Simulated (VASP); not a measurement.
Crystal: CaC2.

```
Ca C
1.0
    -1.85585    1.85585    3.09944
     1.85585   -1.85585    3.09944
     1.85585    1.85585   -3.09944
Ca C
1 2
Cartesian
  0.0000 0.0000 6.1989
  0.0000 0.0000 3.7173
  0.0000 0.0000 2.4815
```

The cell comes from a database or a generator and needn't be the stable form of this composition.

The cell isn't the ideal one: a relaxed cell with its volume scaled by 0.96.

| Item | Value |
| --- | --- |
| Program | VASP 6.6.1 |
| Task | relaxation of shape and atoms at fixed volume |
| Functional | LDA |
| Potentials or basis | VASP PAW LDA potentials, release 64 (Ca_sv, C) |
| Cutoff | 600 eV |
| k mesh | 10 × 10 × 10 |
| Occupations | gaussian, width 0.03 eV |
| Spin | no spin polarisation |

At the start: pressure 4.8 GPa; volume 14.23 Å³/atom.

Q: Where does the relaxation end?

A: Over 11 steps the energy falls by 3.4 meV/atom; space group I4/mmm (No. 139, to 0.05 Å).

The path:
```
step  energy change (eV)  largest force (eV/Å)  pressure (GPa)
   1              0.0000                1.2092            4.82
   2              0.4946                6.8026           -7.49
   3             -0.0093                0.2210            2.81
   4             -0.0095                0.0775            3.02
   5             -0.0095                0.0527            3.05
   6             -0.0101                0.0215            2.96
   7             -0.0101                0.0102            2.93
   8             -0.0101                0.0109            2.93
   9             -0.0101                0.0117            2.93
  10             -0.0101                0.0755            3.05
  11             -0.0101                0.0000            2.95
```

Final structure:
```yaml
crystal:
  lattice:
    - [-1.85079, 1.85079, 3.11640]
    - [1.85079, -1.85079, 3.11640]
    - [1.85079, 1.85079, -3.11640]
  atoms:
    - { symbol: Ca, position: [0.00000, 0.00000, 0.00000] }
    - { symbol: C, position: [0.60035, 0.60035, 0.00000] }
    - { symbol: C, position: [0.39965, 0.39965, 0.00000] }
```

Timing: the LDA relaxation behind this (3 atoms in its input) took 2.8 min on one MPI rank of Intel Xeon 6975P-C (Granite Rapids). The command was `mpirun -np 1 vasp_std > vasp.out`. The host was shared with other jobs.
